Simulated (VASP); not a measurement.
# BaZrSi3O9 (P-6c2) in VASP: electric field gradients with r2SCAN

Aim: the electric field gradients of BaZrSi3O9 with r2SCAN.

Everything below comes from runs of VASP 6.6.1. Logs are shortened: lines on timing, memory, paths and dates and some standing lists are left out, and cuts for length are marked.

## 1. The cell of the first run

The structure is hexagonal, space group P-6c2 (No. 188). Conventional cell: a = 6.870 Å, b = 6.870 Å, c = 10.205 Å, α = 90.00°, β = 90.00°, γ = 120.00°. Within 3.7 Å of Ba (site symmetry 32) lie 12 O at 2.83 to 3.61 Å. Within 2.8 Å of Zr (site symmetry 32) lie 6 O at 2.11 Å. Within 2.2 Å of Si (site symmetry m) lie 4 O at 1.63 to 1.66 Å. O (site symmetry 1) has 1 Si at 1.63 Å and 1 Zr at 2.11 Å within 2.2 Å. Within 2.2 Å of O (site symmetry m) lie 2 Si at 1.65 to 1.66 Å.

## 2. Electric field gradients, r2SCAN

POSCAR reads:

```
BaZrSi3O9
1.0
    6.8700734718      0.0000000000      0.0000000000
   -3.4350367359      5.9496581525      0.0000000000
    0.0000000000      0.0000000000     10.2054750000
Ba Zr Si O
2 2 6 18
Direct
    0.0000000000      0.0000000000      0.0000000000
    0.0000000000      0.0000000000      0.5000000000
    0.6666666667      0.3333333333      0.0000000000
    0.6666666667      0.3333333333      0.5000000000
    0.3914230000      0.4463860000      0.2500000000
    0.5536140000      0.9450370000      0.2500000000
    0.3914230000      0.9450370000      0.7500000000
    0.0549630000      0.6085770000      0.2500000000
    0.5536140000      0.6085770000      0.7500000000
    0.0549630000      0.4463860000      0.7500000000
    0.9156780000      0.5910020000      0.1171600000
    0.4089980000      0.3246760000      0.1171600000
    0.9156780000      0.5910020000      0.3828400000
    0.9156780000      0.3246760000      0.6171600000
    0.6753240000      0.0843220000      0.1171600000
    0.4089980000      0.3246760000      0.3828400000
    0.4089980000      0.0843220000      0.6171600000
    0.9156780000      0.3246760000      0.8828400000
    0.6753240000      0.0843220000      0.3828400000
    0.4089980000      0.0843220000      0.8828400000
    0.6753240000      0.5910020000      0.6171600000
    0.6753240000      0.5910020000      0.8828400000
    0.1388770000      0.4214470000      0.2500000000
    0.5785530000      0.7174300000      0.2500000000
    0.1388770000      0.7174300000      0.7500000000
    0.2825700000      0.8611230000      0.2500000000
    0.5785530000      0.8611230000      0.7500000000
    0.2825700000      0.4214470000      0.7500000000
```

INCAR.step1 reads:

```
SYSTEM = BaZrSi3O9
ALGO     = Normal         ! electronic algorithm
EDIFF    = 1E-4           ! SCF threshold, eV
ENCUT    = 520            ! plane-wave cutoff, eV
GGA      = PE             ! functional
ISMEAR   = -1             ! smearing method
LASPH    = .TRUE.         ! aspherical terms in the spheres
LCHARG   = .FALSE.        ! write CHGCAR
LREAL    = Auto         
LUSENCCL = .FALSE.      
LWAVE    = .TRUE.         ! write WAVECAR
NBANDS   = 108            ! bands
NELM     = 100            ! most SCF steps
PREC     = Accurate       ! precision mode
SIGMA    = 0.02           ! smearing width, eV
```

INCAR.step2 reads:

```
SYSTEM = BaZrSi3O9
ALGO     = Normal         ! electronic algorithm
EDIFF    = 1E-8           ! SCF threshold, eV
ENCUT    = 520            ! plane-wave cutoff, eV
ISIF     = 2              ! what is computed and relaxed
ISMEAR   = -1             ! smearing method
ISTART   = 1            
LASPH    = .TRUE.         ! aspherical terms in the spheres
LCHARG   = .FALSE.        ! write CHGCAR
LEFG     = .TRUE.       
LMIXTAU  = .TRUE.       
LREAL    = Auto         
LUSENCCL = .FALSE.      
LWAVE    = .FALSE.        ! write WAVECAR
METAGGA  = R2SCAN         ! meta-GGA
NBANDS   = 108            ! bands
NELM     = 100            ! most SCF steps
PREC     = Accurate       ! precision mode
SIGMA    = 0.02           ! smearing width, eV
```

KPOINTS reads:

```
k-points
0
G
  4 4 3
  0 0 0
```

Potentials or basis: VASP PAW PBE potentials, release 64 (Ba_sv, Zr_sv, Si, O).

Launch:

```
$ cat potpaw_PBE.64/Ba_sv/POTCAR potpaw_PBE.64/Zr_sv/POTCAR potpaw_PBE.64/Si/POTCAR potpaw_PBE.64/O/POTCAR > POTCAR
$ cp INCAR.step1 INCAR
$ mpirun -np 1 vasp_std > vasp.out
$ cp INCAR.step2 INCAR
$ mpirun -np 1 vasp_std > vasp.out
```

OUTCAR:

```text
SYSTEM = BaZrSi3O9
   EDIFF = 1E-8
   ENCUT = 520
   ISIF = 2
   ISMEAR = -1
   ISTART = 1
   LASPH = .TRUE.
   LREAL = Auto
   METAGGA = R2SCAN
   NELM = 100
   PREC = Accurate

 ion  position               nearest neighbor table
   1  0.000  0.000  0.000-  20 2.83  15 2.83  18 2.83  12 2.83  11 2.83  22 2.83   6 3.86   7 3.86
                             9 3.86   8 3.86  10 3.86   5 3.86   3 3.97   3 3.97   3 3.97
   2  0.000  0.000  0.500-  17 2.83  19 2.83  14 2.83  16 2.83  13 2.83  21 2.83   6 3.86   7 3.86
                             9 3.86   8 3.86  10 3.86   5 3.86   4 3.97   4 3.97   4 3.97
   3  0.667  0.333  0.000-  18 2.11  15 2.11  20 2.11  11 2.11  12 2.11  22 2.11  10 3.49   6 3.49
                             8 3.49   7 3.49   5 3.49   9 3.49   1 3.97   1 3.97   1 3.97
   4  0.667  0.333  0.500-  14 2.11  19 2.11  17 2.11  13 2.11  16 2.11  21 2.11  10 3.49   6 3.49
                             8 3.49   7 3.49   5 3.49   9 3.49   2 3.97   2 3.97   2 3.97
   5  0.391  0.446  0.250-  12 1.63  16 1.63  24 1.65  23 1.66   8 3.03   6 3.03   3 3.49   4 3.49
                             1 3.86   2 3.86
   6  0.554  0.945  0.250-  15 1.63  19 1.63  26 1.65  24 1.66   8 3.03   5 3.03   3 3.49   4 3.49
                             1 3.86   2 3.86
   7  0.391  0.945  0.750-  17 1.63  20 1.63  27 1.65  25 1.66   9 3.03  10 3.03   3 3.49   4 3.49
                             1 3.86   2 3.86
   8  0.055  0.609  0.250-  11 1.63  13 1.63  23 1.65  26 1.66   5 3.03   6 3.03   3 3.49   4 3.49
                             1 3.86   2 3.86
   9  0.554  0.609  0.750-  21 1.63  22 1.63  28 1.65  27 1.66  10 3.03   7 3.03   3 3.49   4 3.49
[... 7 lines left out ...]
  15  0.675  0.084  0.117-   6 1.63   3 2.11   1 2.83
  16  0.409  0.325  0.383-   5 1.63   4 2.11   2 2.83
  17  0.409  0.084  0.617-   7 1.63   4 2.11   2 2.83
  18  0.916  0.325  0.883-  10 1.63   3 2.11   1 2.83
  19  0.675  0.084  0.383-   6 1.63   4 2.11   2 2.83
  20  0.409  0.084  0.883-   7 1.63   3 2.11   1 2.83
  21  0.675  0.591  0.617-   9 1.63   4 2.11   2 2.83
  22  0.675  0.591  0.883-   9 1.63   3 2.11   1 2.83
  23  0.139  0.421  0.250-   8 1.65   5 1.66
  24  0.579  0.717  0.250-   5 1.65   6 1.66
  25  0.139  0.717  0.750-  10 1.65   7 1.66
  26  0.283  0.861  0.250-   6 1.65   8 1.66
  27  0.579  0.861  0.750-   7 1.65   9 1.66
  28  0.283  0.421  0.750-   9 1.65  10 1.66

  LATTYP: Found a hexagonal cell.
 ALAT       =     6.8700734718
 C/A-ratio  =     1.4854972137
[... 1053 lines left out ...]
  Direction    XX          YY          ZZ          XY          YZ          ZX
  --------------------------------------------------------------------------------------
  -------------------------------------------------------------------------------------
  Total      -11.0462568    -11.0462568    -14.0182687      0.0000000     -0.0000000      0.0000000
  in kB      -42.4266848    -42.4266848    -53.8416479      0.0000000     -0.0000000      0.0000000
  external PRESSURE =     -46.2316725 kB  Pullay stress =       0.0000000 kB

 VOLUME and BASIS-vectors are now :
 -----------------------------------------------------------------------------
  energy-cutoff  :      520.00
  volume of cell :      417.14
      direct lattice vectors                 reciprocal lattice vectors
     6.870073472  0.000000000  0.000000000     0.145558851  0.084038442 -0.000000000
    -3.435036736  5.949658152  0.000000000     0.000000000  0.168076883  0.000000000
     0.000000000  0.000000000 10.205475000     0.000000000 -0.000000000  0.097986620

 POSITION                                       TOTAL-FORCE (eV/Angst)
 -----------------------------------------------------------------------------------
      0.00000      0.00000      0.00000        -0.000000     -0.000000     -0.000000
      0.00000      0.00000      5.10274        -0.000000     -0.000000      0.000000
      3.43504      1.98322      0.00000        -0.000000     -0.000000      0.000000
      3.43504      1.98322      5.10274        -0.000000     -0.000000     -0.000000
      1.15575      2.65584      2.55137         0.164562     -0.227324     -0.000000
      0.55713      5.62265      2.55137         0.114587      0.256177     -0.000000
[... 20 lines left out ...]
      1.01671      5.12339      7.65411        -0.167313     -0.205903      0.000000
      0.49359      2.50747      7.65411        -0.094661      0.247849      0.000000
 -----------------------------------------------------------------------------------
    total drift:                                0.000028     -0.000016      0.000000

  FREE ENERGIE OF THE ION-ELECTRON SYSTEM (eV)
  ---------------------------------------------------
  free  energy   TOTEN  =      -350.7081916858 eV

  energy  without entropy=     -350.7081916858  energy(sigma->0) =     -350.70819169

 Electric field gradients (V/A^2)
---------------------------------------------------------------------
 ion       V_xx      V_yy      V_zz      V_xy      V_xz      V_yz
---------------------------------------------------------------------
   1     -65.708   -65.708   131.416    -0.000     0.000     0.000
   2     -65.708   -65.708   131.416    -0.000    -0.000    -0.000
   3       2.391     2.391    -4.783    -0.000    -0.000    -0.000
   4       2.391     2.391    -4.783    -0.000     0.000     0.000
   5      16.571     2.762   -19.332    13.991     0.000    -0.000
   6      18.332     1.001   -19.333   -12.975     0.000     0.000
[... 20 lines left out ...]
  27      36.484    18.694   -55.179   -50.256     0.000    -0.000
  28      66.665   -11.488   -55.177    32.831    -0.000    -0.000
---------------------------------------------------------------------

 Electric field gradients after diagonalization (V/A^2)
 (convention: |V_zz| > |V_xx| > |V_yy|)
----------------------------------------------------------------------
 ion       V_xx      V_yy      V_zz     asymmetry (V_yy - V_xx)/ V_zz
----------------------------------------------------------------------
   1     -65.708   -65.708   131.416       0.000
   2     -65.708   -65.708   131.416       0.000
   3       2.391     2.391    -4.783       0.000
   4       2.391     2.391    -4.783       0.000
   5     -19.332    -5.936    25.268       0.530
   6     -19.333    -5.936    25.269       0.530
[... 20 lines left out ...]
  27     -55.179   -23.448    78.627       0.404
  28     -55.177   -23.449    78.626       0.404
----------------------------------------------------------------------

           NMR quadrupolar parameters

 Cq : quadrupolar parameter    Cq=e*Q*V_zz/h
 eta: asymmetry parameters     (V_yy - V_xx)/ V_zz
 Q  : nuclear electric quadrupole moment in mb (millibarn)
----------------------------------------------------------------------
 ion       Cq(MHz)       eta       Q (mb)
----------------------------------------------------------------------
   1       0.318       0.000       1.000
   2       0.318       0.000       1.000
   3      -0.012       0.000       1.000
   4      -0.012       0.000       1.000
   5       0.061       0.530       1.000
   6       0.061       0.530       1.000
[... 20 lines left out ...]
  27       0.190       0.404       1.000
  28       0.190       0.404       1.000
----------------------------------------------------------------------
```

Wall time 7.1 min (1 × NVIDIA H100 80GB with 1 thread of Intel Xeon Platinum 8481C at 2.70GHz (Sapphire Rapids), shared host); peak memory 1.6 GiB.

What came out:

* Free energy: -350.7082 eV
* Pressure: -4.6 GPa
* Largest force: 0.295 eV/Å
* Band gap on the k mesh: 5.18 eV (least direct gap 5.20 eV)
* Largest electric field gradient by atom: Ba +131.4; Zr -4.8; Si +25.3; O +51.2, +78.6 (each value once) V/Å²

Forces in eV/Å, atoms in the order of the input:
```
Ba   0.000  0.000  0.000
Ba   0.000  0.000  0.000
Zr   0.000  0.000  0.000
Zr   0.000  0.000  0.000
Si   0.165 -0.227  0.000
Si   0.115  0.256  0.000
Si  -0.115  0.256  0.000
Si  -0.279 -0.029  0.000
Si   0.279 -0.029  0.000
Si  -0.165 -0.227  0.000
O    0.102 -0.127  0.246
O    0.059  0.152  0.246
O    0.102 -0.127 -0.246
O   -0.059  0.152  0.246
O   -0.161 -0.025  0.246
O    0.059  0.152 -0.246
O    0.161 -0.025  0.246
O   -0.059  0.152 -0.246
O   -0.161 -0.025 -0.246
O    0.161 -0.025 -0.246
O   -0.102 -0.127  0.246
O   -0.102 -0.127 -0.246
O    0.095  0.248  0.000
O   -0.262 -0.042  0.000
O    0.262 -0.042  0.000
O    0.167 -0.206  0.000
O   -0.167 -0.206  0.000
O   -0.095  0.248  0.000
```

Electric field gradients, principal values (V/Å²):
| atom | least | middle | greatest (by size) |
| --- | --- | --- | --- |
| 1 Ba | -65.708 | -65.708 | 131.416 |
| 2 Ba | -65.708 | -65.708 | 131.416 |
| 3 Zr | 2.391 | 2.391 | -4.783 |
| 4 Zr | 2.391 | 2.391 | -4.783 |
| 5 Si | -5.936 | -19.332 | 25.268 |
| 6 Si | -5.936 | -19.333 | 25.269 |
| 7 Si | -5.936 | -19.333 | 25.269 |
| 8 Si | -5.936 | -19.333 | 25.269 |
| 9 Si | -5.936 | -19.332 | 25.268 |
| 10 Si | -5.936 | -19.333 | 25.269 |
| 11 O | -15.700 | -35.455 | 51.155 |
| 12 O | -15.700 | -35.455 | 51.155 |
| 13 O | -15.700 | -35.455 | 51.155 |
| 14 O | -15.704 | -35.452 | 51.156 |
| 15 O | -15.704 | -35.452 | 51.156 |
| 16 O | -15.700 | -35.455 | 51.155 |
| 17 O | -15.700 | -35.455 | 51.155 |
| 18 O | -15.704 | -35.452 | 51.156 |
| 19 O | -15.704 | -35.452 | 51.156 |
| 20 O | -15.700 | -35.455 | 51.155 |
| 21 O | -15.700 | -35.455 | 51.155 |
| 22 O | -15.700 | -35.455 | 51.155 |
| 23 O | -23.448 | -55.179 | 78.627 |
| 24 O | -23.449 | -55.177 | 78.626 |
| 25 O | -23.449 | -55.179 | 78.627 |
| 26 O | -23.449 | -55.179 | 78.627 |
| 27 O | -23.448 | -55.179 | 78.627 |
| 28 O | -23.449 | -55.177 | 78.626 |

Caveat: the cell stands under tension; without QUAD_EFG the Cq values of the log hold for a quadrupole moment of 1 mb, not for the nuclei; the PAW data sets were made with another functional, which shifts forces and pressure a little; spin-orbit coupling is left out, which moves the levels of the heavy elements.
